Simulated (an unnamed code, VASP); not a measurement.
**Cross-check of HfS3 between VASP and the unnamed code**

Aim: how closely do two programs agree when they are given the same cell, functional and k mesh? Of the first pair: The structure shown is the start of the unnamed-code relaxation below; VASP solves that cell, so the two are compared at the walk's first step.

Method: plane waves, with VASP 6.6.1 beside it; PBEsol with D3(BJ), in the unnamed code.

**1. The starting structure**

The cell holds 8 atoms: 6 S and 2 Hf. Cell: a = 5.134 Å, b = 3.599 Å, c = 38.900 Å, α = 90.0°, β = 90.0°, γ = 90.0°. It derives from HfS3. Vacuum lies along c.

As a file:

```cif
data_structure
_symmetry_space_group_name_H-M 'P 1'
_symmetry_Int_Tables_number 1
_cell_length_a 5.1340
_cell_length_b 3.5989
_cell_length_c 38.9000
_cell_angle_alpha 90.000
_cell_angle_beta 90.000
_cell_angle_gamma 90.000
_cell_volume 718.74
loop_
_atom_site_label
_atom_site_type_symbol
_atom_site_fract_x
_atom_site_fract_y
_atom_site_fract_z
_atom_site_occupancy
S1 S 0.47284 0.75000 0.42477 1
S2 S 0.87570 0.75000 0.42480 1
S3 S 0.17427 0.25000 0.48787 1
S4 S 0.67449 0.75000 0.51213 1
S5 S 0.97306 0.25000 0.57520 1
S6 S 0.37592 0.25000 0.57523 1
Hf7 Hf 0.67435 0.25000 0.46463 1
Hf8 Hf 0.17441 0.75000 0.53537 1
```

**2. The unnamed code: relaxation, PBEsol with D3(BJ)**

The unnamed code runs on its PAW soft_1 files.

The two programs are compared at the cell with which this relaxation starts, whose forces are those of its first step.

Contents of input.yaml:

```yaml
crystal:
  lattice:
    - [5.1340115123, 0.0, 0.0]
    - [0.0, 3.59888445, 0.0]
    - [0.0, 0.0, 38.9]
  atoms:
    - { symbol: S, position: [0.47284255, 0.75, 0.424772161] }
    - { symbol: S, position: [0.87569681, 0.75, 0.4248039952] }
    - { symbol: Hf, position: [0.67434611, 0.25, 0.4646330187] }
    - { symbol: S, position: [0.1742724, 0.25, 0.4878727003] }
    - { symbol: S, position: [0.67448655, 0.75, 0.5121272997] }
    - { symbol: Hf, position: [0.17441284, 0.75, 0.5353669813] }
    - { symbol: S, position: [0.97306214, 0.25, 0.5751960048] }
    - { symbol: S, position: [0.3759164, 0.25, 0.575227839] }
  periodic: [true, true, false]
kpoints:
  mp_grid: { grid: [4, 6, 1] }
hamiltonian:
  xc: pbesol
  dispersion: d3bj
  pseudopotentials: { kind: paw, paw: { folder: soft_1 }, xc_functional: pbe }
scf:
  occupations: { method: fermi_dirac, width: 0.02 }
relax:
  f_tol: 0.01
  max_steps: 100
  cell: {}
output:
  write_density: true
  write_potential: true
  elf: true
  volumetric_format: npy
```

On the command line:

```sh
> dft run input.yaml --threads 4 --pin off --max-ram 17510MiB --backend cpu --events-out ev --progress --plain --runs-dir out
```

Numbers of over 12 decimals in the logs are rounded to 6 here.

What it wrote:

```text
Engine: dft, x86_64-unknown-linux-gnu
Pseudopotentials: kind: paw
Pseudopotential: S, paw, valence charge 6, recommended cutoff 420 eV (normal), soft_1/S.paw
Pseudopotential: Hf, paw, valence charge 26, recommended cutoff 420 eV (normal), soft_1/Hf.paw
Functional definition: PBEsol
  exchange = pbesol_x
  correlation = pbesol_c
Crystal: 8 atoms, lattice volume = 718.744 Å³
Basis set: ecut = 420 eV, 14007 PW (Γ), exchange–correlation on 72×50×540 points (8 copies of the dense FFT grid, shifted against one another)
Bands: 53, of which v1, the nominal top of the filled ones, is band 44 counted from 1 (43 counted from 0)
Symmetry: 4 space group operations
Space group: P21/m (ITA 11), of the structure as read, at distance tolerance 9.0e-5 Å
k-points: 12 of 24
Non-local potential: S, projectors of the file, l = 0: 2, l = 1: 2, l = 2: 1
Non-local potential: Hf, projectors of the file, l = 0: 3, l = 1: 2, l = 2: 2, l = 3: 3
PAW form: soft (Blöchl's): semilocal exchange-correlation on the pseudo side does not see the compensation charge
PAW frozen core: S, regenerated for the run's functional, and the local potential with it (the file was generated under x = pbe(κ = 0.804, μ = 0.219515), c = pbe(β = 0.066725))
PAW frozen core: Hf, regenerated for the run's functional, and the local potential with it (the file was generated under x = pbe(κ = 0.804, μ = 0.219515), c = pbe(β = 0.066725))
PAW one-centre angular grid: S, 110 points (default); XC on 64 Gauss nodes
PAW one-centre angular grid: Hf, 590 points (default); XC on 64 Gauss nodes
Initial density: superposition of atomic densities (neutral atoms: chi_scale 0, normalization atom)
Initial wavefunctions: pseudopotential atomic-orbital guess
Functional: x = pbesol(κ = 0.804, μ = 0.123457), c = pbesol(β = 0.046)
SCF iter   1: F=—  HF=-36520.123279 eV  |F-HF|=—  |Δ(HF+E_count)|=         —  Δρ=2.18e-2  dr2=4.48e0  ethr=3.10e-3  ⟨swp⟩=13.3  Hψ=4013  notcnv=0
preconditioner: auto → Resta (q_TF=auto, 1.923 Å⁻¹)  ε∞=2.1  [insulator: Δε(μ)=1.467 eV  Ē_g=11.286 eV  σ=0.020 eV  W_gap=1.00  n_scr=78 (ndim 8)  ℏωp=11.8 eV  f_vac=0.752  D(μ)=0.00/eV (n_scr^D=0)  ε∞_Penn≈2.1  vacuum switching on, ρ_ref=9.2e-3 e/Å³]
SCF iter   2: F=—  HF=-36518.850484 eV  |F-HF|=—  |Δ(HF+E_count)|=    1.27e0  Δρ=9.10e-3  dr2=4.22e-1  ethr=3.10e-3  ⟨swp⟩=4.5  Hψ=1607  notcnv=0  defer=32
SCF iter   3: F=—  HF=-36518.763573 eV  |F-HF|=—  |Δ(HF+E_count)|=   8.69e-2  Δρ=4.00e-3  dr2=9.09e-2  ethr=4.80e-4  ⟨swp⟩=3.2  Hψ=1467  notcnv=0  defer=32
SCF iter   4: F=—  HF=-36518.749809 eV  |F-HF|=—  |Δ(HF+E_count)|=   1.38e-2  Δρ=1.43e-3  dr2=1.86e-2  ethr=1.03e-4  ⟨swp⟩=3.8  Hψ=1434  notcnv=0  defer=32
SCF iter   5: F=—  HF=-36518.748136 eV  |F-HF|=—  |Δ(HF+E_count)|=   1.67e-3  Δρ=4.99e-4  dr2=7.38e-3  ethr=2.11e-5  ⟨swp⟩=4.0  Hψ=1561  notcnv=0  defer=32
SCF iter   6: F=—  HF=-36518.747165 eV  |F-HF|=—  |Δ(HF+E_count)|=   9.70e-4  Δρ=1.51e-4  dr2=1.24e-4  ethr=8.39e-6  ⟨swp⟩=2.6  Hψ=983  notcnv=0  defer=32
SCF iter   7: F=—  HF=-36518.747270 eV  |F-HF|=—  |Δ(HF+E_count)|=   1.05e-4  Δρ=5.91e-5  dr2=1.92e-5  ethr=1.41e-7  ⟨swp⟩=3.1  Hψ=1545  notcnv=0  defer=32
SCF iter   8: F=—  HF=-36518.747088 eV  |F-HF|=—  |Δ(HF+E_count)|=   1.82e-4  Δρ=2.69e-5  dr2=3.85e-6  ethr=2.19e-8  ⟨swp⟩=2.2  Hψ=1172  notcnv=0  defer=32
SCF iter   9: F=—  HF=-36518.747093 eV  |F-HF|=—  |Δ(HF+E_count)|=   4.60e-6  Δρ=6.06e-6  dr2=4.18e-7  ethr=4.37e-9  ⟨swp⟩=3.8  Hψ=1567  notcnv=0  defer=32
SCF iter  10: F=-36518.747093 eV  HF=-36518.747093 eV  |F-HF|=6.89e-9  |Δ(HF+E_count)|=   5.03e-9  Δρ=1.07e-6  dr2=9.44e-9  ethr=1.14e-10  ⟨swp⟩=15.0  Hψ=6889  notcnv=0
SCF 1 converged in 10 iterations: F = -36518.747093 eV  dr2 = 9.44e-9
  greatest PAW one-centre occupation: 0.998 electrons in one spin orbital (limit 2), on the Hf atom at site 5 (counted from 0), in its partial waves of l = 3
relax step   1: F+E_penalty+E_count = -36518.74709267 eV  Δ(F+E_penalty+E_count) = +0.000e0 eV  max|allowed force component| = 3.336e-1 eV/Å  Δτ_max = 0.0000 Å  P = -3.056 N/m  Ω = 718.744 Å³  fix = [c, alpha, beta]  reactions: c -0.000 N/m; beta -0.000 N/m/rad  (10 SCF iters, dr2 threshold 1.00e-7 eV, accepted)
[...]
relax step   6: F+E_penalty+E_count = -36518.86260780 eV  Δ(F+E_penalty+E_count) = -2.476e-5 eV  max|allowed force component| = 5.203e-4 eV/Å  Δτ_max = 0.0010 Å  P = +0.002 N/m  Ω = 687.138 Å³  energy of the carried Pulay correction = +1.669e-3 eV  fix = [c, alpha, beta]  reactions: c +0.000 N/m; beta +0.000 N/m/rad  (5 SCF iters, dr2 threshold 1.34e-8 eV, accepted)
[...]
relax step   7: F+E_penalty+E_count = -36518.86114463 eV  Δ(F+E_penalty+E_count) = +1.463e-3 eV  max|allowed force component| = 8.208e-4 eV/Å  Δτ_max = 0.0000 Å  P = -0.003 N/m  Ω = 687.138 Å³  fix = [c, alpha, beta]  reactions: c -0.000 N/m; beta -0.000 N/m/rad  stress off target by 5.77e-3 N/m on what of the cell is left free  SCF on the basis re-selected at this cell (its energy is not comparable with the rows above)  (8 SCF iters)
basis re-selected at this cell: Δ(F+E_penalty+E_count) = +1.463e-3 eV, ΔP = -0.005 N/m vs the last step (what re-selecting the basis moved, of the pressure what is left beyond the Pulay correction that the steps carried, after the strain that the cell walked since its last selection, with what the two solves' SCF thresholds leave and, on support functions, any second-order correction that the steps lacked; it is no measure of the basis error at this ecutwfc). The dense FFT grid was sized anew with the basis: this SCF ran on 36×24×270 points, the steps before it on 36×25×270, so part of this shift can come from that change (see relax.cell in the input reference). [rest of the remark cut]
SCF converged after 8 iterations
Free energy (F): -36518.861145 eV
Harris-Foulkes:  -36518.861145 eV  (|F-HF|=7.28e-11)
Internal energy: -36518.861145 eV  (E = F + TS)
E sigma→0 (E₀):  -36518.861145 eV
Fermi energy:    -5.379626 eV
--- Per-component energies (eV) ---
  E_band       = -1687.097134
  E_kinetic    = 1451.764040
  E_local      = -314891.401732  (includes V_loc(G=0)·N_el)
  E_nonlocal   = 343.773870
  E_hartree    = 156298.516158
  E_xc         = -1058.479228
  E_vxc        = -1006.454259  (∫ρ·V_xc dr)
  E_paw        = -18706.681526  (= ΣΔE_a)
  E_vpaw       = -181.811195  (= ΣTr[D̂ρ^β])
  E_aug_tail   = 0.000183  (compensation charges beyond the density's cutoff)
  E_ewald      = 140042.739958
  E_disp       = -1.966676  (pairwise vdW)
  E_core_change = 2.873809  (= ΣΔE_core)
  E_smearing   = -0.000000  (= −TS)
  E_closure    = -0.000000  (closes the sum)
  Σ components = -36518.861145   (vs F -36518.861145, Δ=0.00e0)
--- Forces (eV/Å), atoms counted from 1 ---
  atom   1  S     -0.00082085    -0.00000000    -0.00012357
  atom   2  S      0.00079016     0.00000000    -0.00038552
  atom   3  Hf     0.00001279     0.00000000     0.00027835
  atom   4  S     -0.00000244     0.00000000    -0.00011007
  atom   5  S      0.00000244    -0.00000000     0.00011007
  atom   6  Hf    -0.00001279     0.00000000    -0.00027835
  atom   7  S     -0.00079016    -0.00000000     0.00038552
  atom   8  S      0.00082085     0.00000000     0.00012357
  max |Σ_I F_I| component: 1.08e-19 eV/Å
--- 2D stress c σ (N/m, compression-positive) ---
       -0.005769      -0.000000       0.000000
       -0.000000      -0.000841       0.000000
        0.000000       0.000000      -0.000000
  P = ½ c Tr σ = -0.0033 N/m
--- Band table (eV; the first three rows and the last of 12) ---
  k-point 0: bands = [... 40 lower, -6.2825, -6.1428, -5.9533, -5.8994, -4.9466, -4.1283, -2.0009, -1.8961 (-1.8961°), ... 5 higher]
  k-point 1: bands = [... 40 lower, -6.6839, -6.5787, -6.3591, -6.3377, -4.0188, -3.3435, -2.0302, -1.8884, ... 5 higher]
  k-point 2: bands = [... 40 lower, -7.4895, -7.4302, -6.6544, -6.6510, -2.6158, -2.5382, -1.9831, -1.7095, ... 5 higher]
  k-point 11: bands = [... 40 lower, -7.5739, -7.5739, -7.0236, -7.0236, -4.4467, -4.4467, -2.2655, -2.2655, ... 5 higher]
  ° read free of the cell's end (the report's vacuum.weakly_bound_levels)
--- Relaxed structure (6 steps of the walk, 5 accepted, 1 SCFs on fresh bases) ---
  F+E_penalty+E_count = -36518.86114463 eV   max|allowed force component| = 8.208e-4 eV/Å   (the final SCF, on the basis selected at the relaxed cell)
  cell:  # Å, volume = 687.1376 Å³
    - [4.991765, 0, 0]
    - [0, 3.538669, 0]
    - [0, 0, 38.9]
  atoms:
    - { symbol: S, position: [0.464825, 0.75, 0.425159] }
    - { symbol: S, position: [0.883980, 0.75, 0.425166] }
    - { symbol: Hf, position: [0.674379, 0.250000, 0.464726] }
    - { symbol: S, position: [0.174381, 0.250000, 0.487609] }
    - { symbol: S, position: [0.674378, 0.75, 0.512391] }
    - { symbol: Hf, position: [0.174380, 0.75, 0.535274] }
    - { symbol: S, position: [0.964779, 0.250000, 0.574834] }
    - { symbol: S, position: [0.383934, 0.250000, 0.574841] }
```

It took 42 s on 4 threads of Intel Xeon 6975P-C (Granite Rapids), shared host; peak memory 1.4 GiB.

**3. VASP: single point, PBEsol with D3(BJ), start cell, pair 1**

The same cell, functional, mesh and smearing now go to VASP, with its own data sets.

Lines of VASP's logs that name or quote its potential files are left out.

Contents of INCAR:

```
SYSTEM = HfS3
PREC = Accurate
ENCUT = 400
EDIFF = 1E-06
NELM = 120
ISMEAR = -1
SIGMA = 0.02
LREAL = .FALSE.
ALGO = Normal
GGA = PS
IVDW = 12
NBANDS = 36
LASPH = .TRUE.
LORBIT = 11
LWAVE = .FALSE.
LCHARG = .FALSE.
ISIF = 2
LDIPOL = .TRUE.
IDIPOL = 3
DIPOL = 0.5 0.5 0.5
LVHAR = .TRUE.
GGA_COMPAT = .FALSE.
EFERMI = MIDGAP
NELMDL = -8
KPAR = 2
```

Contents of POSCAR:

```
HfS3
1.0
    5.1340120000      0.0000000000      0.0000000000
    0.0000000000      3.5988840000      0.0000000000
    0.0000000000      0.0000000000     38.9000000000
S Hf
6 2
Direct
    0.4728424865      0.7500000000      0.4247721594
    0.8756968235      0.7500000000      0.4248039846
    0.1742724793      0.2500000000      0.4878726992
    0.6744865419      0.7500000000      0.5121273008
    0.9730620030      0.2500000000      0.5751960154
    0.3759163399      0.2500000000      0.5752278406
    0.6743461059      0.2500000000      0.4646330077
    0.1744129153      0.7500000000      0.5353669923
```

Contents of KPOINTS:

```
Automatic mesh
0
Gamma
4 6 1
0 0 0
```

PAW data sets: S and Hf_pv (PBE family, release 64).

On the command line:

```sh
> mpirun -np 2 vasp_std
```

What it wrote:

```text
[banner, memory and clock lines left out]
running    2 mpi-ranks, on    1 nodes
 distrk:  each k-point on    1 cores,    2 groups
 distr:  one band on    1 cores,    1 groups

 POSCAR found type information on POSCAR S Hf
 POSCAR found :  2 types and       8 ions
|                                                                             |
|               ----> ADVICE to this user running VASP <----                  |
|                                                                             |
|     You enforced a specific xc type in the INCAR file but a different       |
|     [... a line on the potential file left out ...]
|     I HOPE YOU KNOW WHAT YOU ARE DOING!                                     |
|                                                                             |

 LDA part: xc-table for (Slater+PW92), standard interpolation
 POSCAR, INCAR and KPOINTS ok, starting setup
 FFT: planning ... GRIDC
 FFT: planning ... GRID_SOFT
 FFT: planning ... GRID
 WAVECAR not read
 entering main loop
       N       E                     dE             d eps       ncg     rms          rms(c)
DAV:   1     0.393271106198E+03    0.39327E+03   -0.19810E+04  1056   0.923E+02
DAV:   2     0.227371876922E+01   -0.39100E+03   -0.38215E+03  1260   0.211E+02
DAV:   3    -0.584943568809E+02   -0.60768E+02   -0.60542E+02  1060   0.853E+01
DAV:   4    -0.601588619133E+02   -0.16645E+01   -0.16545E+01  1080   0.169E+01
DAV:   5    -0.602183521561E+02   -0.59490E-01   -0.59427E-01  1320   0.300E+00
DAV:   6    -0.602193169008E+02   -0.96474E-03   -0.96430E-03  1096   0.407E-01
DAV:   7    -0.602193709521E+02   -0.54051E-04   -0.54046E-04  1344   0.840E-02
DAV:   8    -0.602193727766E+02   -0.18244E-05   -0.18242E-05   984   0.135E-02    0.680E+01
DAV:   9    -0.575647932163E+02    0.26546E+01   -0.73207E+00   992   0.972E+00    0.464E+01
DAV:  10    -0.574552144943E+02    0.10958E+00   -0.35613E+00  1152   0.838E+00    0.543E+00
DAV:  11    -0.573167643535E+02    0.13845E+00   -0.95407E-01  1024   0.438E+00    0.322E+00
DAV:  12    -0.573201831547E+02   -0.34188E-02   -0.11219E-01  1136   0.127E+00    0.920E-01
DAV:  13    -0.573185383713E+02    0.16448E-02   -0.21628E-02  1100   0.552E-01    0.103E+00
DAV:  14    -0.573171677427E+02    0.13706E-02   -0.47668E-03  1072   0.273E-01    0.107E-01
[...]
DAV:  21    -0.573178549729E+02   -0.47965E-04   -0.24399E-06   828   0.366E-03    0.386E-03
DAV:  22    -0.573178942374E+02   -0.39265E-04   -0.35090E-07   740   0.187E-03    0.142E-03
DAV:  23    -0.573179273108E+02   -0.33073E-04   -0.64572E-07   756   0.204E-03    0.102E-03
DAV:  24    -0.573179414971E+02   -0.14186E-04   -0.23897E-07   724   0.129E-03    0.166E-03
DAV:  25    -0.573179450690E+02   -0.35720E-05   -0.31104E-08   616   0.518E-04    0.856E-04
DAV:  26    -0.573179488446E+02   -0.37756E-05   -0.48406E-08   628   0.518E-04    0.391E-04
DAV:  27    -0.573179504112E+02   -0.15666E-05   -0.25015E-08   592   0.353E-04    0.212E-04
DAV:  28    -0.573179510423E+02   -0.63114E-06   -0.83515E-09   572   0.207E-04
   1 F= -.59191321E+02 E0= -.59191321E+02  d E =-.760897E-12
```

OUTCAR, selected parts (step 3):

```text
ion  position               nearest neighbor table
   1  0.473  0.750  0.425-   2 2.07   7 2.59   7 2.59
   2  0.876  0.750  0.425-   1 2.07   7 2.59   7 2.59
   3  0.174  0.250  0.488-   8 2.58   8 2.58   7 2.72   7 2.72
   4  0.674  0.750  0.512-   7 2.58   7 2.58   8 2.72   8 2.72
   5  0.973  0.250  0.575-   6 2.07   8 2.59   8 2.59
   6  0.376  0.250  0.575-   5 2.07   8 2.59   8 2.59
   7  0.674  0.250  0.465-   4 2.58   4 2.58   2 2.59   2 2.59   1 2.59   1 2.59   3 2.72   3 2.72

  LATTYP: Found a simple orthorhombic cell.
 ALAT       =     3.5988840000
 B/A-ratio  =     1.4265566770
 C/A-ratio  =    10.8089063165

 Subroutine GETGRP returns: Found  4 space group operations
 (whereof  1 operations were pure point group operations)

The static configuration has the point symmetry C_1 .
 The point group associated with its full space group is C_2h.

 Found     12 irreducible k-points:

   k-points           NKPTS =     12   k-points in BZ     NKDIM =     12   number of bands    NBANDS=     36

   dimension x,y,z NGX =    36 NGY =   24 NGZ =  256
   dimension x,y,z NGXF=    72 NGYF=   48 NGZF=  512

   ENCUT  =  400.0 eV  29.40 Ry    5.42 a.u.   8.37  5.87 63.44*2*pi/ulx,y,z

   NELECT =      56.0000    total number of electrons

 k-points in reciprocal lattice and weights: Automatic mesh
   0.00000000  0.00000000  0.00000000       0.042
   0.25000000  0.00000000  0.00000000       0.083
   0.50000000  0.00000000  0.00000000       0.042
   0.00000000  0.16666667  0.00000000       0.083
   0.25000000  0.16666667  0.00000000       0.167
   0.50000000  0.16666667  0.00000000       0.083
   0.00000000  0.33333333  0.00000000       0.083
   0.25000000  0.33333333  0.00000000       0.167
   0.50000000  0.33333333  0.00000000       0.083
   0.00000000  0.50000000  0.00000000       0.042
   0.25000000  0.50000000  0.00000000       0.083
   0.50000000  0.50000000  0.00000000       0.042

 dipolmoment           0.000000      0.000000      0.000000 electrons x Angstroem

 average (electrostatic) potential at core
       1 -94.9967       2 -94.9980       3 -94.1664       4 -94.1664       5 -94.9980
       6 -94.9967       7 -45.4766       8 -45.4766

 E-fermi :  -3.1342

 k-point     1 :       0.0000    0.0000    0.0000
  band No.  band energies     occupation
    ...
     24      -4.0580      2.00000
     25      -4.0380      2.00000
     26      -3.9341      2.00000
     27      -3.7900      2.00000
     28      -3.6549      2.00000
     29      -2.6134      0.00000
     30      -1.8717      0.00000
     31       0.0848      0.00000
     32       0.1814      0.00000
     33       0.4002      0.00000
    ...

 k-point     2 :       0.2500    0.0000    0.0000
  band No.  band energies     occupation
    ...
     24      -4.6682      2.00000
     25      -4.1513      2.00000
     26      -4.1069      2.00000
     27      -3.9367      2.00000
     28      -3.6619      2.00000
     29      -2.3283      0.00000
     30      -1.8465      0.00000
     31      -0.8954      0.00000
     32      -0.4615      0.00000
     33      -0.2422      0.00000
    ...

 k-point     3 :       0.5000    0.0000    0.0000
  band No.  band energies     occupation
    ...
     24      -5.2865      2.00000
     25      -4.2926      2.00000
     26      -4.2904      2.00000
     27      -3.8512      2.00000
     28      -3.8508      2.00000
     29      -2.1080      0.00000
     30      -2.1062      0.00000
     31      -1.8135      0.00000
     32      -1.8119      0.00000
     33      -0.5921      0.00000
    ...

 Edisp (eV)   -1.87337

  Total      -3.84960    -4.50085    -2.88568     0.00000     0.00000    -0.02218
  in kB      -8.58127   -10.03299    -6.43257     0.00000     0.00000    -0.04944
  external pressure =       -8.35 kB  Pullay stress =        0.00 kB

  energy-cutoff  :      400.00
  volume of cell :      718.74
      direct lattice vectors                 reciprocal lattice vectors
     5.134012000  0.000000000  0.000000000     0.194779443  0.000000000  0.000000000
     0.000000000  3.598884000  0.000000000     0.000000000  0.277863916  0.000000000
     0.000000000  0.000000000 38.900000000     0.000000000  0.000000000  0.025706941

 POSITION                                       TOTAL-FORCE (eV/Angst)
 -----------------------------------------------------------------------------------
      2.42758      2.69916     16.52364        -0.198073      0.000000      0.221734
      4.49584      2.69916     16.52488         0.204067     -0.000000      0.214698
      0.89472      0.89972     18.97825         0.005414      0.000000     -0.018966
      3.46282      2.69916     19.92175        -0.005414      0.000000      0.018966
      4.99571      0.89972     22.37512        -0.204067      0.000000     -0.214698
      1.92996      0.89972     22.37636         0.198073      0.000000     -0.221734
      3.46210      0.89972     18.07422        -0.006376      0.000000      0.105286
      0.89544      2.69916     20.82578         0.006376     -0.000000     -0.105286
 -----------------------------------------------------------------------------------
    total drift:                                0.001025     -0.000000      0.000001

  FREE ENERGIE OF THE ION-ELECTRON SYSTEM (eV)
  ---------------------------------------------------
  free  energy   TOTEN  =       -59.1913211699 eV

  energy  without entropy=      -59.1913211699  energy(sigma->0) =      -59.19132117

 vacuum level on the upper side and lower side of the slab         2.275         2.275

 total charge
# of ion       s       p       d       tot
------------------------------------------
    1        1.359   2.315   0.000   3.674
    2        1.359   2.315   0.000   3.675
    3        1.318   2.424   0.000   3.742
    4        1.318   2.424   0.000   3.742
    5        1.359   2.315   0.000   3.675
    6        1.359   2.315   0.000   3.674
    7        0.282   6.464   1.542   8.287
    8        0.282   6.464   1.542   8.287
--------------------------------------------------
tot          8.636  27.037   3.083  38.756

[... 3 further parts left out ...]
```

Harder data sets than Hf_pv exist (the GW ones), and pressures, volumes and forces can shift noticeably with them.

(Continued in part 2 of 2.)

[Lines on the potential files, build, host, timing and source positions are cut from VASP's logs without a mark.]

[Logs are printed without paths, hosts, clocks, repeated set-up lines and the standing remarks that a program may print on its own settings, such as how far it seeks lower states.]

[Hosts, paths, dates, database ids (printed as entryN), source tags and the programs' standing remarks are cut or masked in the printed files.]

[VASP runs that did not converge can be left out without a line of their own.]
